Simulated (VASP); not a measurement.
# SrAsPt (P6_3/mmc) in VASP: further runs, part 3 of 3

VASP 6.6.1. The steps go on from the part before.

## (6) Single point, PBEsol (23.80 Å³/atom)

This run uses another cell than the first one, of 23.80 Å³/atom.

INCAR

```
SYSTEM = SrAsPt
ALGO = Fast
EDIFF = 1E-6
ENCUT = 520
GGA = PS
ISIF = 2
ISMEAR = 0
LASPH = .TRUE.
LCHARG = .FALSE.
LREAL = .FALSE.
LWAVE = .FALSE.
NBANDS = 34
NELM = 80
PREC = Accurate
SIGMA = 0.1
```

KPOINTS

```
k-points
0
G
  12 12 4
  0 0 0
```

POSCAR

```
SrAsPt
1.0
    4.2614326192      0.0000000000      0.0000000000
   -2.1307163096      3.6905089047      0.0000000000
    0.0000000000      0.0000000000      9.0811583132
Sr As Pt
2 2 2
Direct
    0.0000000000      0.0000000000      0.5000000000
    0.0000000000      0.0000000000      0.0000000000
    0.3333333333      0.6666666667      0.7500000000
    0.6666666667      0.3333333333      0.2500000000
    0.3333333333      0.6666666667      0.2500000000
    0.6666666667      0.3333333333      0.7500000000
```

Potentials or basis: VASP PAW PBE potentials, release 64 (Sr_sv, As, Pt).

Launch:

```sh
$ cat potpaw_PBE.64/Sr_sv/POTCAR potpaw_PBE.64/As/POTCAR potpaw_PBE.64/Pt/POTCAR > POTCAR
$ mpirun -np 1 vasp_std > vasp.out
```

OUTCAR:

```text
SYSTEM = SrAsPt
   EDIFF = 1E-6
   ENCUT = 520
   GGA = PS
   ISIF = 2
   ISMEAR = 0
   LASPH = .TRUE.
   LREAL = .FALSE.
   NELM = 80
   PREC = Accurate

 ion  position               nearest neighbor table
   1  0.000  0.000  0.500-   3 3.35   4 3.35   5 3.35   6 3.35   3 3.35   5 3.35   4 3.35   6 3.35
                             4 3.35   6 3.35   3 3.35   5 3.35   2 4.54   2 4.54
   2  0.000  0.000  0.000-   3 3.35   4 3.35   5 3.35   6 3.35   3 3.35   5 3.35   4 3.35   6 3.35
                             4 3.35   6 3.35   3 3.35   5 3.35   1 4.54   1 4.54
   3  0.333  0.667  0.750-   6 2.46   6 2.46   6 2.46   1 3.35   2 3.35   2 3.35   1 3.35   2 3.35
                             1 3.35
   4  0.667  0.333  0.250-   5 2.46   5 2.46   5 2.46   1 3.35   2 3.35   1 3.35   2 3.35   1 3.35
                             2 3.35
   5  0.333  0.667  0.250-   4 2.46   4 2.46   4 2.46   1 3.35   2 3.35   2 3.35   1 3.35   2 3.35
                             1 3.35
   6  0.667  0.333  0.750-   3 2.46   3 2.46   3 2.46   1 3.35   2 3.35   1 3.35   2 3.35   1 3.35
                             2 3.35

  LATTYP: Found a hexagonal cell.
 ALAT       =     4.2614326192
 C/A-ratio  =     2.1310106541

  Lattice vectors:

 A1 = (   4.2614326192,   0.0000000000,   0.0000000000)
 A2 = (  -2.1307163096,   3.6905089047,   0.0000000000)
 A3 = (   0.0000000000,   0.0000000000,   9.0811583132)

Analysis of symmetry for initial positions (statically):
=====================================================================
 Subroutine PRICEL returns:
 Original cell was already a primitive cell.

 Routine SETGRP: Setting up the symmetry group for a
 hexagonal supercell.

 Subroutine GETGRP returns: Found 24 space group operations
 (whereof 12 operations were pure point group operations)
 out of a pool of 24 trial point group operations.

The static configuration has the point symmetry D_3d.
 The point group associated with its full space group is D_6h.

[... 143 lines left out ...]
  Fermi-wavevector in a.u.,A,eV,Ry     =   1.153818  2.180399 18.113366  1.331295
  Thomas-Fermi vector in A             =   2.290459
   LORBIT       =      0    0 simple, 1 ext, 2 COOP (PROOUT), +10 PAW based schemes
   GGA     = PS    functional components
   LHFCALC =     F    Hartree Fock is set to
   AEXX    =    0.0000 exact exchange contribution
   IVDW    =     0    specifies the selected vdW correction
   LEPSILON=     F    determine dielectric tensor
   LRPA    =     F    only Hartree local field effects (RPA)
 non-spin polarized calculation
 RMM-DIIS sequential band-by-band and
 Gauss-broadening in eV      SIGMA  =   0.10
  energy-cutoff  :      520.00
  volume of cell :      142.82
 maximum number of plane-waves:      3894
 NGX is ok and might be reduce to    32
   NGX = 15   NGY = 15   NGZ = 33

 number of electron      49.9999999 magnetization

 Free energy of the ion-electron system (eV)
  ---------------------------------------------------
  ext. energy  EPLUGINS =         0.00000000
  ---------------------------------------------------
  free energy    TOTEN  =       -33.79630458 eV

  energy without entropy =      -33.76958379  energy(sigma->0) =      -33.78294419

 E-fermi :   4.7524     XC(G=0): -10.2654

 val. band max:        4.7514250947   @ k =   0.1667   0.0000   0.2500
 cond. band min:       4.7596517041   @ k =   0.1667   0.1667   0.2500
 fundamental gap:      0.0082266094
 Fermi energy:         4.7524087156

 k-point     1 :       0.0000    0.0000    0.0000
  band No.  band energies     occupation
      1     -30.0372      2.00000
      2     -30.0338      2.00000
      3     -12.2519      2.00000
      4     -12.0798      2.00000
      5     -12.0480      2.00000
      6     -12.0480      2.00000
[... 877 lines left out ...]
     33       9.9311      0.00000
     34      10.0445      0.00000

 [... further k-points ...]

------------------------ aborting loop because EDIFF is reached ----------------------------------------

  FORCE on cell =-STRESS in cart. coord.  units (eV):
  Direction    XX          YY          ZZ          XY          YZ          ZX
  --------------------------------------------------------------------------------------
  -------------------------------------------------------------------------------------
  Total       -1.6410083     -1.6410083     -1.6876745     -0.0000000     -0.0000000     -0.0000000
  in kB      -18.4093407    -18.4093407    -18.9328565     -0.0000000     -0.0000000     -0.0000000
  external PRESSURE =     -18.5838460 kB  Pullay stress =       0.0000000 kB

 VOLUME and BASIS-vectors are now :
 -----------------------------------------------------------------------------
  energy-cutoff  :      520.00
  volume of cell :      142.82
      direct lattice vectors                 reciprocal lattice vectors
     4.261432619  0.000000000  0.000000000     0.234662868  0.135482670  0.000000000
    -2.130716310  3.690508905  0.000000000     0.000000000  0.270965340  0.000000000
     0.000000000  0.000000000  9.081158313     0.000000000  0.000000000  0.110118111

 POSITION                                       TOTAL-FORCE (eV/Angst)
 -----------------------------------------------------------------------------------
      0.00000      0.00000      4.54058         0.000000      0.000000      0.000000
      0.00000      0.00000      0.00000         0.000000      0.000000      0.000000
     -0.00000      2.46034      6.81087         0.000000     -0.000000      0.000000
      2.13072      1.23017      2.27029        -0.000000      0.000000      0.000000
     -0.00000      2.46034      2.27029        -0.000000      0.000000     -0.000000
      2.13072      1.23017      6.81087         0.000000     -0.000000     -0.000000
 -----------------------------------------------------------------------------------
    total drift:                                0.000000      0.000000      0.000000

  FREE ENERGIE OF THE ION-ELECTRON SYSTEM (eV)
  ---------------------------------------------------
  free  energy   TOTEN  =       -33.7963045838 eV

  energy  without entropy=      -33.7695837915  energy(sigma->0) =      -33.78294419
```

stdout:

```text
POSCAR found type information on POSCAR SrAsPt
 POSCAR found :  3 types and       6 ions
 scaLAPACK will be used
 -----------------------------------------------------------------------------
|                                                                             |
|                                                                             |
|     You enforced a specific xc type in the INCAR file but a different       |
|     I HOPE YOU KNOW WHAT YOU ARE DOING!                                     |
|                                                                             |
 -----------------------------------------------------------------------------

 LDA part: xc-table for (Slater+PW92), standard interpolation
 POSCAR, INCAR and KPOINTS ok, starting setup
 FFT: planning ... GRIDC
 FFT: planning ... GRID_SOFT
 FFT: planning ... GRID
 WAVECAR not read
 entering main loop
WARNING in EDDRMM: call to ZHEGV failed, returncode =   8  4     13
WARNING in EDDRMM: call to ZHEGV failed, returncode =   8  4     29
```

Run time: 2.8 min. Hardware: 1 thread of Intel Xeon 6975P-C (Granite Rapids), shared host; peak memory 0.44 GiB.

Results:

- Free energy: -33.7963 eV
- Pressure: -1.9 GPa
- Band gap on the k mesh: zero (bands 25 and 26 overlap by 2.34 eV)

Levels at points of the mesh, in eV from the Fermi level:
```
           k point  band 21  band 22  band 23  band 24  band 25  band 26  band 27  band 28  band 29  band 30
(0.00, 0.00, 0.00)    -2.22    -1.49     0.96     1.46     1.46     1.52     2.40     2.54     2.54     3.80
(0.50, 0.00, 0.00)    -2.61    -2.43    -1.19    -0.61    -0.30    -0.17     0.75     2.18     3.92     3.93
(0.00, 0.00, 0.50)    -1.89    -1.89     1.30     1.30     1.92     1.92     1.92     1.92     2.99     2.99
(0.50, 0.00, 0.50)    -2.49    -2.49    -0.91    -0.91    -0.16    -0.16     1.30     1.30     3.40     3.40
```

Caveat: the PAW data sets were made with another functional, which shifts forces and pressure a little; spin-orbit coupling is left out, which moves the levels of the heavy elements.

## (7) Single point, PBEsol (24.50 Å³/atom)

This run uses another cell than the first one, of 24.50 Å³/atom.

INCAR

```
PREC = Accurate
ENCUT = 520
EDIFF = 1E-6
ISMEAR = 0
SIGMA = 0.1
LREAL = False
LASPH = True
NELM = 80
ALGO = Fast
ISIF = 2
LWAVE = False
LCHARG = False
GGA = PS
NBANDS = 34
```

KPOINTS

```
Automatic mesh
0
Gamma
  12 12 4
```

POSCAR: that of step 6 with these lines changed.

```diff
@@ -2,5 +2,5 @@
 1.0
-    4.2614326192      0.0000000000      0.0000000000
-   -2.1307163096      3.6905089047      0.0000000000
-    0.0000000000      0.0000000000      9.0811583132
+    4.2840005636      0.0000000000      0.0000000000
+   -2.1420002818      3.7100533179      0.0000000000
+    0.0000000000      0.0000000000      9.2474523158
 Sr As Pt
```

Launch:

```sh
$ cat potpaw_PBE.64/Sr_sv/POTCAR potpaw_PBE.64/As/POTCAR potpaw_PBE.64/Pt/POTCAR > POTCAR
$ mpirun -np 1 vasp_std > vasp.out
```

Wall time 2.7 min (1 thread of Intel Xeon 6975P-C (Granite Rapids), shared host); peak memory 0.44 GiB.

The run converged. Its results:

- Free energy: -33.7248 eV
- Pressure: -3.6 GPa
- Band gap on the k mesh: zero (bands 25 and 26 overlap by 2.36 eV)

Levels at points of the mesh, in eV from the Fermi level:
```tsv
k point	band 22	band 23	band 24	band 25	band 26	band 27	band 28	band 29
(0.00, 0.00, 0.00)	-1.53	0.89	1.45	1.49	1.49	2.28	2.50	2.50
(0.50, 0.00, 0.00)	-2.39	-1.13	-0.59	-0.31	-0.17	0.73	2.15	3.73
(0.00, 0.00, 0.50)	-1.91	1.24	1.24	1.92	1.92	1.92	1.92	2.83
(0.50, 0.00, 0.50)	-2.45	-0.86	-0.86	-0.18	-0.18	1.26	1.26	3.30
```

Caveat: the cell stands under tension; the PAW data sets were made with another functional, which shifts forces and pressure a little; spin-orbit coupling is left out, which moves the levels of the heavy elements.

## (8) The runs side by side

```tsv
task	cell	cutoff (eV)	gap on the mesh (eV)	pressure (GPa)
relaxation of shape and atoms at fixed volume	relaxed from a = 4.337, b = 4.337, c = 9.362 Å, angles 90.0, 90.0, 120.0°, 6 atoms	600	none	-5.6
single point	a = 4.198, b = 4.198, c = 8.540 Å, angles 90.0, 90.0, 120.0°, 6 atoms	520	none	5.4
single point	a = 4.219, b = 4.219, c = 8.727 Å, angles 90.0, 90.0, 120.0°, 6 atoms	520	none	2.6
single point	a = 4.239, b = 4.239, c = 8.909 Å, angles 90.0, 90.0, 120.0°, 6 atoms	520	none	0.2
single point	a = 4.261, b = 4.261, c = 9.081 Å, angles 90.0, 90.0, 120.0°, 6 atoms	520	none	-1.9
single point	a = 4.284, b = 4.284, c = 9.247 Å, angles 90.0, 90.0, 120.0°, 6 atoms	520	none	-3.6
```

Alike in all rows: level PBEsol; potentials or basis VASP PAW PBE potentials, release 64 (Sr_sv, As, Pt); no spin polarisation; k mesh 12 × 12 × 4; smearing gaussian 0.1 eV.

Caveats: the PAW data sets were made with another functional, which shifts forces and pressure a little; spin-orbit coupling is left out, which moves the levels of the heavy elements; the cell stands under pressure (at least some runs); the cell stands under tension (at least some runs).

Absolute energies hang on the potentials; compare differences alone.
